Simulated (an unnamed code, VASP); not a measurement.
# Cross-check of LiB (P6_3/mmc) between VASP and the unnamed code, part 2 of 2

Aim: how closely do two programs agree when they are given the same cell, functional and k mesh? The cell is taken from a series of runs on this material, whose earlier steps may have relaxed, scaled, displaced or heated it; both programs get it as it stands.

VASP 6.6.1 and the unnamed code.

So far. Step 2 (VASP: single point, HSE06): The run ends at a pressure of -0.35 GPa.

## 3. The unnamed code: single point, HSE06

Level of this step: the unnamed code beside VASP: Kohn-Sham DFT, plane waves, HSE06 (unnamed code).

The unnamed code runs on its PAW soft_1 files.

The same cell, functional, mesh and smearing now go to the unnamed code.

Contents of input.yaml:

```yaml
crystal:
  lattice:
    - [3.9868252159, 0.0, 0.0]
    - [-1.9934126079, 3.4526919174, 0.0]
    - [0.0, 0.0, 3.1066624268]
  atoms:
    - { symbol: Li, position: [0.3333333333, 0.6666666667, 0.25] }
    - { symbol: Li, position: [0.6666666667, 0.3333333333, 0.75] }
    - { symbol: B, position: [0.0, 0.0, 0.25] }
    - { symbol: B, position: [0.0, 0.0, 0.75] }
basis:
  ecutwfc: 420
  xc_grid: 2
hamiltonian:
  xc: hse06
  pseudopotentials: { kind: paw, paw: { folder: soft_1 } }
kpoints:
  mp_grid: { grid: [7, 7, 7] }
scf:
  occupations: { method: fermi_dirac, width: 0.05 }
  max_iter: 150
output:
  forces: true
  stress: true
checkpoint:
  write: "../hse06.run"
  compress: false
  write_wavefunctions: false
  write_every: 100000
```

On the command line:

```console
dft run input.yaml --threads 4 --pin off --max-ram 15073MiB --backend cpu --events-out ev --progress --plain --runs-dir out
```

Numbers of over 12 decimals in the logs are rounded to 6 here.

Log:

```text
Warning: output.stress: scf.convergence.dr2_threshold = 1e-7 eV (the SCF's general default) is looser than the 4e-10 eV advised for a printed stress (1e-10 eV for each atom of the cell: 4). What an SCF threshold leaves in a stress goes as its square root, and in the free energy as the threshold itself, and one threshold admits the most on a small cell: [figures from the program's tests cut] Set scf.convergence.dr2_threshold to 4e-10 eV or tighter. The threshold is an SCF's pass mark: one that does not reach it within its budget of iterations ends unconverged, or closes short of it on a stop that the run arms, and scf.convergence.dr2_threshold's page says what that costs each kind of run
Warning: output.stress: scf.exx.energy_threshold = 1e-6 eV is looser than the 4e-8 eV advised for a stress under a hybrid functional (1e-8 eV for each atom of the cell: 4). Every SCF of the exchange loop can meet its threshold on dr2 while the loop round them stops early: no threshold on dr2 bounds what that leaves in the stress. Set scf.exx.energy_threshold to 4e-8 eV or tighter. The threshold is the loop's pass mark: a loop that does not reach it within its budget of cycles ends unconverged, and scf.exx.energy_threshold's page has the law
Engine: dft, x86_64-unknown-linux-gnu
Pseudopotentials: kind: paw
Pseudopotential: Li, paw, valence charge 3, recommended cutoff 420 eV (normal), soft_1/Li.paw
Pseudopotential: B, paw, valence charge 3, recommended cutoff 420 eV (normal), soft_1/B.paw
Functional definition: HSE06
  parameter a = 0.25
  parameter omega = 0.11/bohr
  exchange = pbe_x - a*pbe_x_sr(omega) + a*exact_x_sr(omega)
  correlation = pbe_c
Crystal: 4 atoms, lattice volume = 42.764 Å³
Basis set: ecut = 420 eV, 875 PW (Γ), exchange–correlation on 54×54×48 points (8 copies of the dense FFT grid, shifted against one another)
Bands: 10, of which v1, the nominal top of the filled ones, is band 6 counted from 1 (5 counted from 0)
Symmetry: 24 space group operations
Space group: P63/mmc (ITA 194), of the structure as read, at distance tolerance 3.5e-5 Å
k-points: 32 of 343
Non-local potential: Li, projectors of the file, l = 0: 3, l = 1: 2, l = 2: 1
Non-local potential: B, projectors of the file, l = 0: 2, l = 1: 2, l = 2: 1
PAW form: soft (Blöchl's): semilocal exchange-correlation on the pseudo side does not see the compensation charge
PAW frozen core: B, regenerated for the run's functional, and the local potential with it (the file was generated under x = pbe(κ = 0.804, μ = 0.219515), c = pbe(β = 0.066725))
PAW one-centre angular grid: Li, 110 points (default); XC on 160 Gauss nodes
PAW one-centre angular grid: B, 110 points (default); XC on 64 Gauss nodes
Initial density: superposition of atomic densities (chi_scale 0.1, normalization cell, long waves kept (reshape's long-wave potential 0.00 eV rms))
Initial wavefunctions: pseudopotential atomic-orbital guess
Functional: x = pbe(κ = 0.804, μ = 0.219515), c = pbe(β = 0.066725), warm-up for x = pbe(κ = 0.804, μ = 0.219515) + 0.25 (exact − pbe) at short range (hse, ω = 0.207870 Å⁻¹), c = pbe(β = 0.066725); HSE06 as pw.x's `hse` composes it (authors' and Libxc's form: `xc: wpbeh`)
SCF iter   1: F=—  HF=-722.993726 eV  |F-HF|=—  |Δ(HF+E_count)|=         —  Δρ=6.94e-2  dr2=3.17e0  ethr=1.00e-1  ⟨swp⟩=5.3  Hψ=1114  notcnv=0
preconditioner: auto → none  [insulator: Δε(μ)=0.133 eV  Ē_g=10.124 eV  σ=0.050 eV  W_gap=0.51  n_scr=8 (ndim 8)  ℏωp=16.1 eV  f_vac=0.000  D(μ)=0.54/eV (n_scr^D=0)]
iter 2 solved again at ethr=2.08e-3 eV; its pass at ethr=2.64e-2 eV (dr2=2.50e-1 eV) is discarded
SCF iter   2: F=—  HF=-721.915614 eV  |F-HF|=—  |Δ(HF+E_count)|=    1.08e0  Δρ=2.33e-2  dr2=2.48e-1  ethr=2.08e-3  ⟨swp⟩=2.7  Hψ=1470  notcnv=0  defer=3
SCF iter   3: F=—  HF=-721.840101 eV  |F-HF|=—  |Δ(HF+E_count)|=   7.55e-2  Δρ=3.86e-3  dr2=2.66e-3  ethr=2.07e-3  ⟨swp⟩=3.6  Hψ=885  notcnv=0  defer=4
SCF iter   4: F=—  HF=-721.841017 eV  |F-HF|=—  |Δ(HF+E_count)|=   9.15e-4  Δρ=2.97e-4  dr2=3.13e-5  ethr=2.22e-5  ⟨swp⟩=3.3  Hψ=754  notcnv=0  defer=2
SCF iter   5: F=—  HF=-721.841031 eV  |F-HF|=—  |Δ(HF+E_count)|=   1.44e-5  Δρ=4.01e-5  dr2=8.03e-7  ethr=2.61e-7  ⟨swp⟩=3.2  Hψ=666  notcnv=0  defer=1
SCF iter   6: F=—  HF=-721.841031 eV  |F-HF|=—  |Δ(HF+E_count)|=   3.66e-8  Δρ=7.12e-6  dr2=3.02e-8  ethr=6.69e-9  ⟨swp⟩=3.7  Hψ=689  notcnv=0  defer=1
SCF iter   7: F=-721.841031 eV  HF=-721.841031 eV  |F-HF|=2.53e-10  |Δ(HF+E_count)|=   8.95e-9  Δρ=8.71e-7  dr2=3.91e-10  ethr=2.52e-10  ⟨swp⟩=3.1  Hψ=649  notcnv=0
SCF 1 converged in 7 iterations: F = -721.841031 eV  dr2 = 3.91e-10
  greatest PAW one-centre occupation: 1.000 electrons in one spin orbital (limit 2), on the Li atom at site 1 (counted from 0), in its partial waves of l = 0
Initial density: handed on by an earlier stage of this run
Initial wavefunctions: those handed on with the density
Functional: x = pbe(κ = 0.804, μ = 0.219515) + 0.25 (exact − pbe) at short range (hse, ω = 0.207870 Å⁻¹), c = pbe(β = 0.066725); HSE06 as pw.x's `hse` composes it (authors' and Libxc's form: `xc: wpbeh`)
Exchange kernel: α = 0.2500, screened, ω = 0.2079 Å⁻¹, Wigner–Seitz truncation, v(0) = 1046.7200 eV·Å³, q-mesh 7×7×7, nearest image of the exchange supercell L = 21.75 Å, pair-density grid 24×24×18, without the augmentation charges, whose exchange is taken in its separable form by FFT convolution over the k-point mesh (sized by the pseudopotential files, 24×24×24 at the most), smooth part of the exact exchange by density-matrix convolution
Frozen-core exchange: fock
iter 1 solved again at ethr=2.37e-5 eV; its pass at ethr=1.00e-1 eV (dr2=2.84e-3 eV) is discarded
SCF iter   1: F=—  HF=-722.094770 eV  |F-HF|=—  |Δ(HF+E_count)|=         —  Δρ=3.39e-3  dr2=4.33e-3  ethr=2.37e-5  ⟨swp⟩=5.0  Hψ=1775  notcnv=0
preconditioner: auto → none  [insulator: Δε(μ)=0.289 eV  Ē_g=10.814 eV  σ=0.050 eV  W_gap=0.67  n_scr=8 (ndim 8)  ℏωp=16.1 eV  f_vac=0.000  D(μ)=0.34/eV (n_scr^D=0)]
SCF iter   2: F=—  HF=-722.092949 eV  |F-HF|=—  |Δ(HF+E_count)|=   1.82e-3  Δρ=1.29e-3  dr2=3.97e-4  ethr=2.37e-5  ⟨swp⟩=3.0  Hψ=650  notcnv=0
SCF iter   3: F=—  HF=-722.094173 eV  |F-HF|=—  |Δ(HF+E_count)|=   1.22e-3  Δρ=6.37e-4  dr2=8.90e-5  ethr=2.71e-6  ⟨swp⟩=3.2  Hψ=678  notcnv=0
SCF iter   4: F=—  HF=-722.094130 eV  |F-HF|=—  |Δ(HF+E_count)|=   4.32e-5  Δρ=1.61e-4  dr2=6.78e-6  ethr=7.30e-7  ⟨swp⟩=2.0  Hψ=526  notcnv=0
SCF iter   5: F=-722.094129 eV  HF=-722.094128 eV  |F-HF|=2.75e-7  |Δ(HF+E_count)|=   1.40e-6  Δρ=1.17e-5  dr2=4.64e-7  ethr=4.46e-8  ⟨swp⟩=3.1  Hψ=797  notcnv=0
SCF 2 stopped early in 5 iterations: F = -722.094129 eV  dr2 = 4.64e-7
  greatest PAW one-centre occupation: 0.999 electrons in one spin orbital (limit 2), on the Li atom at site 1 (counted from 0), in its partial waves of l = 0
hybrid outer 1: dexx = +1.489e-3 eV, tail = 3.46e-6 eV
Exchange kernel: α = 0.2500, screened, ω = 0.2079 Å⁻¹, Wigner–Seitz truncation, v(0) = 1046.7200 eV·Å³, q-mesh 7×7×7, nearest image of the exchange supercell L = 21.75 Å, pair-density grid 24×24×18, without the augmentation charges, whose exchange is taken in its separable form by FFT convolution over the k-point mesh (sized by the pseudopotential files, 24×24×24 at the most), smooth part of the exact exchange by density-matrix convolution
Frozen-core exchange: fock
SCF iter   1: F=—  HF=-722.094153 eV  |F-HF|=—  |Δ(HF+E_count)|=         —  Δρ=1.91e-5  dr2=1.73e-7  ethr=1.44e-7  ⟨swp⟩=5.1  Hψ=968  notcnv=0
preconditioner: auto → none  [insulator: Δε(μ)=0.300 eV  Ē_g=10.839 eV  σ=0.050 eV  W_gap=0.67  n_scr=8 (ndim 8)  ℏωp=16.1 eV  f_vac=0.000  D(μ)=0.34/eV (n_scr^D=0)]
SCF iter   2: F=-722.094153 eV  HF=-722.094153 eV  |F-HF|=3.04e-9  |Δ(HF+E_count)|=   2.80e-8  Δρ=4.31e-6  dr2=1.22e-8  ethr=1.37e-9  ⟨swp⟩=3.3  Hψ=681  notcnv=0
SCF 3 converged in 2 iterations: F = -722.094153 eV  dr2 = 1.22e-8
  Residual-converged pass: ⟨swp⟩=2.9  Hψ=668  notcnv=0  max |occ|·‖R‖ = 2.3e-6 eV (tolerance 2.4e-6 eV)  dr2=1.21e-8  dr2_onsite=1.71e-10  max |Δocc| = 2.9e-11
hybrid outer 2: dexx = +6.563e-8 eV, tail = 2.54e-8 eV, Δε = 6.66e-4 eV (about 6.26e-5 eV left of the loop's levels)
hybrid SCF converged: 2 outer / 7 inner (+7 warm-up), last move |dexx| = 6.56e-8 eV, tail = 2.54e-8 eV
Stability not checked: this state was not tested for a lower state beside it, because the functional holds exact exchange (a hybrid, or Hartree-Fock), whose exchange loop this test does not read (fock_operator; see scf.lower_state_search)
Free energy (F): -722.094153 eV
Frozen-core exchange: fock
Harris-Foulkes:  -722.094153 eV  (|F-HF|=3.04e-9)
Internal energy: -722.091417 eV  (E = F + TS)
E sigma→0 (E₀):  -722.092785 eV
Entropy (-TS):   -0.002737 eV (-0.684 meV/atom)
Fermi energy:    4.438214 eV
--- Per-component energies (eV) ---
  E_band       = -191.067676
  E_kinetic    = 128.826854
  E_local      = -313.220518  (includes V_loc(G=0)·N_el)
  E_nonlocal   = -21.820951
  E_hartree    = 88.268119
  E_xc         = -67.883688
  E_vxc        = -80.532073  (∫ρ·V_xc dr)
  E_exx        = -32.838049  (= α·E_x^exact, valence–valence)
  E_paw        = -186.744326  (= ΣΔE_a)
  E_vpaw       = -15.182444  (= ΣTr[D̂ρ^β])
  E_aug_tail   = 0.000517  (compensation charges beyond the density's cutoff)
  E_ewald      = -316.654263
  E_core_change = -0.025113  (= ΣΔE_core)
  E_smearing   = -0.002737  (= −TS)
  E_closure    = 0.000003  (closes the sum)
  Σ components = -722.094153   (vs F -722.094153, Δ=0.00e0)
--- Forces (eV/Å), atoms counted from 1 ---
  atom   1  Li     0.00000000    -0.00000000     0.00000000
  atom   2  Li    -0.00000000     0.00000000     0.00000000
  atom   3  B      0.00000000    -0.00000000     0.00000000
  atom   4  B     -0.00000000     0.00000000     0.00000000
  max |Σ_I F_I| component: 9.25e-18 eV/Å
--- Stress (GPa, compression-positive) ---
        1.021960       0.000000      -0.000000
       -0.000000       1.021960       0.000000
       -0.000000       0.000000      -2.426421
  P = ⅓ Tr σ = -0.1275 GPa (-1.275 kbar)
--- Band table (eV; the first three rows and the last of 32) ---
  k-point 0: bands = ["-45.2146", "-45.1586", "-7.6049", "-0.1046", "1.6503", "1.6503", "8.0050", "8.7895"]
  k-point 1: bands = ["-45.2108", "-45.1603", "-7.3658", "-0.7681", "2.0141", "2.0141", "8.0475", "9.0954"]
  k-point 2: bands = ["-45.2007", "-45.1658", "-6.6565", "-2.2903", "3.1073", "3.1073", "8.2064", "9.6529"]
  k-point 31: bands = ["-45.1814", "-45.1791", "-4.8691", "-3.4272", "1.9332", "2.3974", "4.8796", "5.4122"]
  guard bands above this table: 2 of the run's 10 bands. The solve was not asked for them (output.publish_guard_bands: true or output.eigenvalues: true publishes all)
```

The job ended after 14 s (4 threads of AMD EPYC 9R14 (Zen 4), shared host; peak memory 1.6 GiB).

The run ends at a pressure of -0.13 GPa.

## 4. Differences

Known differences besides the potentials themselves: exact exchange at q = 0 is treated differently, which shows on coarse meshes; VASP keeps PBE cores, the unnamed code makes them for the functional; the cutoff is 420 eV in the unnamed code and 650 eV in VASP; VASP takes a coarser grid for exact exchange (PRECFOCK = Fast). Total energies have different zeros and are not compared.

Compared:

```csv
quantity,unnamed code,VASP,difference
pressure (GPa),-0.13,-0.35,+0.22
```

## 5. Outcome

- difference in pressure (single point, HSE06): 0.22 GPa

The difference in pressure is 0.22 GPa (single point, HSE06), within the 1 GPa picked in this series as the mark of a large difference. How closely two codes agree says nothing of how well the functional describes the real material.

[Lines on the potential files, build, host, timing and source positions are cut from VASP's logs without a mark.]

[Logs are printed without paths, hosts, clocks, repeated set-up lines and the standing remarks that a program may print on its own settings, such as how far it seeks lower states.]

[Hosts, paths, dates, database ids (printed as entryN), source tags and the programs' standing remarks are cut or masked in the printed files.]

[VASP runs that did not converge can be left out without a line of their own.]
